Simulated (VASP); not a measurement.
# LaAs (Fm-3m) in VASP: a series of runs

LaAs is run at these levels: BLYP+D3(BJ), PBEsol, LDA; tasks: single point.

All numbers are computed with VASP 6.6.1; they aren't measurements. Logs are shortened: lines on timing, memory, paths and dates and some standing lists are left out, and cuts for length are marked.

### 1 The cell of the first run

It takes space group Fm-3m (No. 225, cubic). The conventional cell has a = 6.129 Å, b = 6.129 Å, c = 6.129 Å, α = 90.00°, β = 90.00°, γ = 90.00°. Within 4.0 Å of La (site symmetry m-3m) lie 6 As at 3.06 Å. Within 4.0 Å of As (site symmetry m-3m) lie 6 La at 3.06 Å.

### 2 Single point, BLYP+D3(BJ)

Contents of INCAR:

```
SYSTEM = LaAs
AGGAC = 1.0
AGGAX = 1.0
ALDAC = 0.0
ALDAX = 1.0
ALGO = Normal
EDIFF = 1E-6
ENCUT = 500
GGA = B5
GGA_COMPAT = .False.
ISIF = 2
ISMEAR = -1
IVDW = 12
LASPH = .True.
LCHARG = .False.
LMAXMIX = 6
LREAL = .False.
LWAVE = .False.
NBANDS = 15
NELM = 200
PREC = Accurate
SIGMA = 0.05
VDW_A1 = 0.4298
VDW_A2 = 4.2359
VDW_S6 = 1.0
VDW_S8 = 2.6996
```

Contents of KPOINTS:

```
k-points
0
Gamma
  9 9 9
  0 0 0
```

Contents of POSCAR:

```
LaAs
1.0
    4.3341988989      0.0000000000      0.0000000000
    2.1670994495      3.7535263515      0.0000000000
    2.1670994495      1.2511754505      3.5388585820
La As
1 1
Direct
    0.5000000000      0.5000000000      0.5000000000
    0.0000000000      0.0000000000      0.0000000000
```

Potentials or basis: VASP PAW PBE potentials, release 64 (La, As).

Run with:

```
$ cat potpaw_PBE.64/La/POTCAR potpaw_PBE.64/As/POTCAR > POTCAR
$ mpirun -np 1 vasp_std > vasp.out
```

OUTCAR:

```text
SYSTEM = LaAs
   EDIFF = 1E-6
   ENCUT = 500
   GGA = B5
   ISIF = 2
   ISMEAR = -1
   IVDW = 12
   LASPH = .True.
   LREAL = .False.
   NELM = 200
   PREC = Accurate
 IVDW          = 12

 ion  position               nearest neighbor table
   1  0.500  0.500  0.500-   2 3.06   2 3.06   2 3.06   2 3.06   2 3.06   2 3.06
   2  0.000  0.000  0.000-   1 3.06   1 3.06   1 3.06   1 3.06   1 3.06   1 3.06

  LATTYP: Found a face centered cubic cell.
 ALAT       =     6.1294828649

  Lattice vectors:

 A1 = (   4.3341988989,   0.0000000000,   0.0000000000)
 A2 = (   2.1670994495,   3.7535263515,   0.0000000000)
 A3 = (   2.1670994495,   1.2511754505,   3.5388585820)

Analysis of symmetry for initial positions (statically):
=====================================================================
 Subroutine PRICEL returns:
 Original cell was already a primitive cell.

 Routine SETGRP: Setting up the symmetry group for a
 face centered cubic supercell.

 Subroutine GETGRP returns: Found 48 space group operations
 (whereof 48 operations were pure point group operations)
 out of a pool of 48 trial point group operations.

The static configuration has the point symmetry O_h .

Analysis of symmetry for dynamics (positions and initial velocities):
=====================================================================
 Subroutine PRICEL returns:
 Original cell was already a primitive cell.

 Routine SETGRP: Setting up the symmetry group for a
 face centered cubic supercell.

 Subroutine GETGRP returns: Found 48 space group operations
 (whereof 48 operations were pure point group operations)
 out of a pool of 48 trial point group operations.

The dynamic configuration has the point symmetry O_h .

 Subroutine INISYM returns: Found 48 space group operations
 (whereof 48 operations are pure point group operations),
 and found     1 'primitive' translations

----------------------------------------------------------------------------------------

                                     Primitive cell

  volume of cell :      57.5720

  direct lattice vectors                    reciprocal lattice vectors
     4.334198899  0.000000000  0.000000000     0.230723145 -0.133208070 -0.094192329
     2.167099450  3.753526352  0.000000000     0.000000000  0.266416139 -0.094192329
     2.167099450  1.251175450  3.538858582     0.000000000  0.000000000  0.282576988

  length of vectors
     4.334198899  4.334198899  4.334198899     0.282576988  0.282576988  0.282576988

[... 90 lines left out ...]
   PSTRESS=    0.0 pullay stress
   NELECT =      16.0000    total number of electrons
   NUPDOWN=      -1.0000    fix difference up-down
   EMIN   =  10.00;   EMAX   =-10.00  energy-range for DOS
   EFERMI =   0.00;   METHOD = LEGACY
   ISMEAR =    -1;   SIGMA  =   0.05  broadening in eV -4-tet -1-fermi 0-gaus
   EFERMI_NEDOS =   21; number of points for ismear=-14 and -15
   IALGO  =     38    algorithm
   IMIX   =      4    mixing-type and parameters
     AMIX     =   0.40;   BMIX     =  1.00
     AMIX_MAG =   1.60;   BMIX_MAG =  1.00
  volume/ion in A,a.u.               =      28.79       194.26
  Fermi-wavevector in a.u.,A,eV,Ry     =   1.068344  2.018877 15.529121  1.141358
  Thomas-Fermi vector in A             =   2.203989
   LORBIT       =      0    0 simple, 1 ext, 2 COOP (PROOUT), +10 PAW based schemes
   GGA     = B5    functional components
   LHFCALC =     F    Hartree Fock is set to
   AEXX    =    0.0000 exact exchange contribution
   IVDW    =    12    specifies the selected vdW correction
   LEPSILON=     F    determine dielectric tensor
   LRPA    =     F    only Hartree local field effects (RPA)
 non-spin polarized calculation
  energy-cutoff  :      500.00
  volume of cell :       57.57
 maximum number of plane-waves:      1484
   NGX = 15   NGY = 15   NGZ = 15

 number of electron      16.0000000 magnetization

 Free energy of the ion-electron system (eV)
  ---------------------------------------------------
  ext. energy  EPLUGINS =         0.00000000
  ---------------------------------------------------
  free energy    TOTEN  =       -11.18542160 eV

  energy without entropy =      -11.18398269  energy(sigma->0) =      -11.18470214

 E-fermi :   6.6099     XC(G=0):  -9.0542

 val. band max:        6.4741969367   @ k =   0.1111   0.1111   0.0000
 cond. band min:       6.6117118184   @ k =   0.4444   0.4444   0.0000
 fundamental gap:      0.1375148817
 Fermi energy:         6.6099322094

 k-point     1 :       0.0000    0.0000    0.0000
  band No.  band energies     occupation
      1     -25.5025      2.00000
      2      -9.0410      2.00000
      3      -9.0410      2.00000
      4      -9.0410      2.00000
      5      -3.3144      2.00000
      6       6.6452      0.66089
      7       6.6452      0.66087
      8       6.6452      0.66087
      9       8.2936      0.00000
     10       8.2936      0.00000
     11       8.2936      0.00000
     12       8.8267      0.00000
     13       9.1619      0.00000
     14       9.1619      0.00000
[... 401 lines left out ...]
      2      -9.4527      2.00000
      3      -9.2024      2.00000
      4      -9.2024      2.00000
      5      -2.9437      2.00000
      6       5.4154      2.00000
      7       6.3843      1.97829
      8       6.3843      1.97829
      9       6.6117      0.98221
     10       9.0377      0.00000
     11       9.0747      0.00000
     12       9.1253      0.00000
     13       9.1253      0.00000
     14       9.2120      0.00000
     15       9.6895      0.00000

 [... further k-points ...]

------------------------ aborting loop because EDIFF is reached ----------------------------------------

 Edisp (eV)   -2.00915

 E8    (eV) :    -1.5709

  FORCE on cell =-STRESS in cart. coord.  units (eV):
  Direction    XX          YY          ZZ          XY          YZ          ZX
  --------------------------------------------------------------------------------------
  -------------------------------------------------------------------------------------
  Total       0.03290     0.03290     0.03290     0.00000    -0.00000     0.00000
  in kB       0.91570     0.91570     0.91570     0.00000    -0.00000     0.00000
  external pressure =        0.92 kB  Pullay stress =        0.00 kB

 VOLUME and BASIS-vectors are now :
 -----------------------------------------------------------------------------
  energy-cutoff  :      500.00
  volume of cell :       57.57
      direct lattice vectors                 reciprocal lattice vectors
     4.334198899  0.000000000  0.000000000     0.230723145 -0.133208070 -0.094192329
     2.167099450  3.753526352  0.000000000     0.000000000  0.266416139 -0.094192329
     2.167099450  1.251175450  3.538858582     0.000000000  0.000000000  0.282576988

 POSITION                                       TOTAL-FORCE (eV/Angst)
 -----------------------------------------------------------------------------------
      4.33420      2.50235      1.76943         0.000000     -0.000000      0.000000
      0.00000      0.00000      0.00000        -0.000000      0.000000      0.000000
 -----------------------------------------------------------------------------------
    total drift:                               -0.000000      0.000000     -0.000000

  FREE ENERGIE OF THE ION-ELECTRON SYSTEM (eV)
  ---------------------------------------------------
  free  energy   TOTEN  =       -13.1945693727 eV

  energy  without entropy=      -13.1931304660  energy(sigma->0) =      -13.19384992
```

Run time: 7.4 min. Hardware: 1 thread of Intel Xeon (Emerald Rapids), shared host; peak memory 0.22 GiB.

Results:

```yaml
Free_energy: -13.1946 eV
Pressure: 0.1 GPa
Band_gap_on_the_k_mesh: zero (bands 8 and 9 overlap by 0.03 eV)
Dispersion_energy_per_atom: -1.005 eV
```

Levels at points of the mesh, in eV from the Fermi level:
```tsv
k point	band 5	band 6	band 7	band 8	band 9	band 10	band 11	band 12
(0.00, 0.00, 0.00)	-9.92	0.04	0.04	0.04	1.68	1.68	1.68	2.22
```

Caveat: the dispersion term is far too large for a dense solid, which distorts pressure and volume; semilocal functionals underestimate gaps, and a narrow one can read as zero; the PAW data sets were made with another functional, which shifts forces and pressure a little; spin-orbit coupling is left out, which moves the levels of the heavy elements.

### 3 Single point, PBEsol

This run uses another cell than the first one, of 28.54 Å³/atom.

Contents of INCAR:

```
PREC = Accurate ; ENCUT = 500
EDIFF = 1E-6 ; ISMEAR = -1
SIGMA = 0.05 ; LREAL = False
LASPH = True ; NELM = 200
ALGO = Normal ; ISIF = 2
LWAVE = False ; LCHARG = True
GGA = PS ; LELF = True
LVHAR = True ; NBANDS = 15
GGA_COMPAT = False ; LMAXMIX = 6
```

Contents of KPOINTS:

```
regular mesh
0
Gamma
  9 9 9
```

Contents of POSCAR:

```
LaAs
1.0
    4.3215878727      0.0000000000      0.0000000000
    2.1607939364      3.7426048824      0.0000000000
    2.1607939364      1.2475349608      3.5285617222
La As
1 1
Direct
    0.5000000000      0.5000000000      0.5000000000
    0.0000000000      0.0000000000      0.0000000000
```

Potentials or basis: VASP PAW PBE potentials, release 64 (La, As).

Run with:

```
$ cat potpaw_PBE.64/La/POTCAR potpaw_PBE.64/As/POTCAR > POTCAR
$ mpirun -np 1 vasp_std > vasp.out
```

OUTCAR:

```text
PREC = Accurate
   ENCUT = 500
   EDIFF = 1E-6
   ISMEAR = -1
   LREAL = False
   LASPH = True
   NELM = 200
   ISIF = 2
   GGA = PS

 ion  position               nearest neighbor table
   1  0.500  0.500  0.500-   2 3.06   2 3.06   2 3.06   2 3.06   2 3.06   2 3.06
   2  0.000  0.000  0.000-   1 3.06   1 3.06   1 3.06   1 3.06   1 3.06   1 3.06

  LATTYP: Found a face centered cubic cell.
 ALAT       =     6.1116481805

  Lattice vectors:

 A1 = (   4.3215878727,   0.0000000000,   0.0000000000)
 A2 = (   2.1607939364,   3.7426048824,   0.0000000000)
[... 608 lines left out ...]
     11       8.8587      0.00000
     12       8.9250      0.00000
     13       8.9250      0.00000
     14       9.0343      0.00000
     15       9.4966      0.00000

 [... further k-points ...]
[... 5 lines left out ...]
  --------------------------------------------------------------------------------------
  -------------------------------------------------------------------------------------
  Total       -0.0082813     -0.0082813     -0.0082813     -0.0000000      0.0000000     -0.0000000
  in kB       -0.2324858     -0.2324858     -0.2324858     -0.0000000      0.0000000     -0.0000000
  external PRESSURE =      -0.2324858 kB  Pullay stress =       0.0000000 kB

 VOLUME and BASIS-vectors are now :
 -----------------------------------------------------------------------------
  energy-cutoff  :      500.00
  volume of cell :       57.07
      direct lattice vectors                 reciprocal lattice vectors
     4.321587873  0.000000000  0.000000000     0.231396429 -0.133596790 -0.094467196
     2.160793936  3.742604882  0.000000000     0.000000000  0.267193581 -0.094467196
     2.160793936  1.247534961  3.528561722     0.000000000  0.000000000  0.283401589

 POSITION                                       TOTAL-FORCE (eV/Angst)
 -----------------------------------------------------------------------------------
      4.32159      2.49507      1.76428        -0.000000      0.000000      0.000000
      0.00000      0.00000      0.00000         0.000000     -0.000000      0.000000
 -----------------------------------------------------------------------------------
    total drift:                               -0.000000      0.000000     -0.000000

  FREE ENERGIE OF THE ION-ELECTRON SYSTEM (eV)
  ---------------------------------------------------
  free  energy   TOTEN  =       -13.5341796523 eV

  energy  without entropy=      -13.5322268699  energy(sigma->0) =      -13.53320326
```

stdout:

```text
POSCAR found type information on POSCAR LaAs
 POSCAR found :  2 types and       2 ions
 scaLAPACK will be used
 -----------------------------------------------------------------------------
|                                                                             |
|                                                                             |
|     You enforced a specific xc type in the INCAR file but a different       |
|     I HOPE YOU KNOW WHAT YOU ARE DOING!                                     |
|                                                                             |
 -----------------------------------------------------------------------------

 LDA part: xc-table for (Slater+PW92), standard interpolation
 POSCAR, INCAR and KPOINTS ok, starting setup
 FFT: planning ... GRIDC
 FFT: planning ... GRID_SOFT
 FFT: planning ... GRID
 WAVECAR not read
 entering main loop
```

Run time: 44 s. Hardware: 1 thread of Intel Xeon 8481C, shared host; peak memory 0.2 GiB.

Results:

```
Free energy            : -13.5342 eV
Pressure               : 0.0 GPa
Band gap on the k mesh : zero (bands 8 and 9 overlap by 0.31 eV)
```

Levels at points of the mesh, in eV from the Fermi level:
```
           k point  band 5  band 6  band 7  band 8  band 9  band 10  band 11  band 12
(0.00, 0.00, 0.00)   -9.90    0.15    0.15    0.15    1.63     1.63     1.63     2.53
```

Caveat: semilocal functionals underestimate gaps, and a narrow one can read as zero; the PAW data sets were made with another functional, which shifts forces and pressure a little; spin-orbit coupling is left out, which moves the levels of the heavy elements.

(Continued in part 2 of 2.)

The gap in the log of VASP goes by the Fermi energy; the results here count the filled bands.